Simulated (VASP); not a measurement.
# HfRu: cell size against the level of theory, part 3 of 3

How close do the usual functionals, with and without dispersion, come to the cell of HfRu? LASPH is on for some levels and off for others; the table marks which. The start is a cell from a database of measured crystal structures.

VASP 6.6.1, plane waves and PAW; the level of theory is named at each step.

Still holding for the runs below: The k-mesh is coarse for a metal.

So far. Step 3 (Relaxation with LDA): It ends at 16.13 Å³/atom, -4.5 % from the start, with -0.06 GPa left. The conventional cell has a = 3.183 Å. Step 4 (Relaxation with PBE): It ends at 17.06 Å³/atom, +1.0 % from the start, with 0.01 GPa left. The conventional cell has a = 3.244 Å.

**5. Relaxation with r2SCAN (continued)**

Level of this step: r2SCAN; plane waves and PAW (Hf_pv, Ru_pv) (VASP).

The steps of the relaxation:

```
step  energy less that of the first step (eV)  largest force (eV/Å)  pressure (GPa)  volume (Å³)
   1                                   0.0000                0.0000           -1.15        33.79
   2                                   0.0030                0.0000            2.72        33.20
   3                                  -0.0006                0.0000           -0.04        33.62
```

```
conventional cell, symmetrised  before  after  change
                         a (Å)   3.233  3.228  -0.2 %
                         b (Å)   3.233  3.228  -0.2 %
                         c (Å)   3.233  3.228  -0.2 %
              volume (Å³/atom)   16.90  16.81  -0.5 %
```

Final coordinates:

```xyz
2
Lattice="3.2275 0.0000 0.0000 0.0000 3.2275 0.0000 0.0000 0.0000 3.2275" Properties=species:S:1:pos:R:3 pbc="T T T"
Hf    0.0000    0.0000    0.0000
Ru    1.6138    1.6138    1.6138
```

It ends at 16.81 Å³/atom, -0.5 % from the start, with -0.04 GPa left. The conventional cell has a = 3.228 Å.

**6. Relaxation with PBEsol + D3(BJ)**

This step: PBEsol with D3(BJ); plane waves and PAW (Hf_pv, Ru_pv) (VASP 6.6.1).

A dispersion term adds the long-range attraction that semilocal functionals lack. D3 with Becke-Johnson damping keeps a finite attraction at short range.

Input file INCAR:

```
SYSTEM = HfRu
PREC = Accurate
ENCUT = 520
EDIFF = 1E-06
NELM = 100
ISMEAR = -1
SIGMA = 0.05
LREAL = .FALSE.
ALGO = Normal
GGA = PS
IVDW = 12
NBANDS = 18
LORBIT = 11
LWAVE = .FALSE.
LCHARG = .FALSE.
KPAR = 2
IBRION = 2
NSW = 60
ISIF = 3
EDIFFG = -0.01
```

Input file POSCAR:

```
HfRu
1.0
    3.2330000000      0.0000000000      0.0000000000
    0.0000000000      3.2330000000      0.0000000000
    0.0000000000      0.0000000000      3.2330000000
Hf Ru
1 1
Direct
    0.0000000000      0.0000000000      0.0000000000
    0.5000000000      0.5000000000      0.5000000000
```

Input file KPOINTS:

```
Automatic mesh
0
Gamma
7 7 7
0 0 0
```

Potentials, in the order of the species: Hf_pv and Ru_pv (PBE family, release 64).

Command:

```sh
$ mpirun -np 2 vasp_std
```

The log of the run:

```text
[banner, memory and clock lines left out]
running    2 mpi-ranks, on    1 nodes
[...]
[... a notice as in an earlier step ...]

 LDA part: xc-table for (Slater+PW92), standard interpolation
 POSCAR, INCAR and KPOINTS ok, starting setup
[...]
entering main loop
       N       E                     dE             d eps       ncg     rms          rms(c)
[... 13 cycles as in an earlier step ...]
   1 F= -.23398292E+02 E0= -.23396113E+02  d E =-.233983E+02
[... from here on, the cycles between the ionic steps are left out ...]
   2 F= -.23125415E+02 E0= -.23121342E+02  d E =0.272877E+00
   3 F= -.23459591E+02 E0= -.23457213E+02  d E =-.612991E-01
   4 F= -.23459791E+02 E0= -.23457423E+02  d E =-.614993E-01
[...]
reached required accuracy - stopping structural energy minimisation
```

Run time: 31 s. Hardware: 2 MPI ranks of AMD EPYC 7R43, shared host; peak memory 0.24 GiB.

Parts of OUTCAR (step 6):

```text
 Edisp (eV)   -1.21176

 Edisp (eV)   -1.21500

  Total      -0.01440    -0.01440    -0.01440    -0.00000    -0.00000    -0.00000
  in kB      -0.71937    -0.71937    -0.71937    -0.00000    -0.00000    -0.00000
  external pressure =       -0.72 kB  Pullay stress =        0.00 kB

 POSITION                                       TOTAL-FORCE (eV/Angst)
 -----------------------------------------------------------------------------------
      0.00000      0.00000      0.00000         0.000000      0.000000      0.000000
      1.58842      1.58842      1.58842        -0.000000      0.000000      0.000000
 -----------------------------------------------------------------------------------
    total drift:                                0.000000      0.000000     -0.000000

  FREE ENERGIE OF THE ION-ELECTRON SYSTEM (eV)
  ---------------------------------------------------
  free  energy   TOTEN  =       -23.4597908687 eV

  energy  without entropy=      -23.4550542381  energy(sigma->0) =      -23.45742255

[... 2 parts as in an earlier step ...]

[... 2 further parts left out ...]
[key lines of the parts left out:]
E-fermi :   9.0263
```

Dispersion corrections of this kind ignore metallic screening and tend to overbind metals.

It ends at 16.03 Å³/atom, -5.1 % from the start, with -0.07 GPa left. The conventional cell has a = 3.177 Å. Against plain PBEsol, the dispersion term moves a by -0.9 %.

**7. The cells as a table**

This step: relaxed cells at several levels; plane waves and PAW (VASP 6.6.1).

Derived from the runs above.

Lengths are those of the conventional cell; cost is the wall time of each run, as given at its step, times its ranks, without the set-up around it; LASPH differs between rows, which moves results and costs too. Results by level, by row:

```
          level  volume (Å³/atom)  change from the start (%)  a (Å)  cost (core minutes)  LASPH
         PBEsol             16.46                       -2.6  3.205                  1.3    off
            LDA             16.13                       -4.5  3.183                 1.13    off
            PBE             17.06                          1  3.244                0.703    off
         r2SCAN             16.81                       -0.5  3.228                  4.2     on
PBEsol + D3(BJ)             16.03                       -5.1  3.177                 1.03    off
```

**8. What came out**

```json
{"volume, PBEsol": "16.46 Å³/atom", "volume, LDA": "16.13 Å³/atom", "volume, PBE": "17.06 Å³/atom", "volume, r2SCAN": "16.81 Å³/atom", "volume, PBEsol + D3(BJ)": "16.03 Å³/atom"}
```

**Reading.** For HfRu the levels give volumes between 16.03 Å³/atom (PBEsol + D3(BJ)) and 17.06 Å³/atom (PBE), a spread of 6.4 %, while the cost of the finished runs spans a factor of 6.0. Against the volume of the start, a cell from experiment, r2SCAN comes nearest (-0.5 %) and PBEsol + D3(BJ) lies farthest (-5.1 %); thermal expansion is in that cell alone. Within 2 % of it: PBE and r2SCAN. The costs hold the number of ionic steps as well as the price of the functional. Adding D3(BJ) to PBEsol changes the volume by -2.6 % (a by -0.9 %). Pairwise corrections of the D and TS kind ignore the screening in a metal, so they may overbind here. Within 0.02 Å all end in space group Pm-3m; the runs can't lower the symmetry of the start. The k-sampling is coarse for a metal, so the Fermi level, pressures and the shape of the cell carry errors. Spin-orbit coupling is left out. LASPH is on for some levels and off for others, so differences between them are not the functional's alone. Each is a single relaxation on the plane waves of the start cell, so larger changes of volume carry a basis-set error that was not tested here. Zero-point and thermal expansion are not included.

[Lines on the potential files, build, host, timing and source positions are cut from VASP's logs without a mark.]

[Logs are printed without paths, hosts, clocks, repeated set-up lines and the standing remarks that a program may print on its own settings, such as how far it seeks lower states.]

[Hosts, paths, dates, database ids (printed as entryN), source tags and the programs' standing remarks are cut or masked in the printed files.]

[A measured line is paired with the nearest computed mode of its activity, which favours agreement.]

[In band tables of VASP the shares of atoms and orbitals are scaled to a sum of 1 inside the atoms' spheres.]
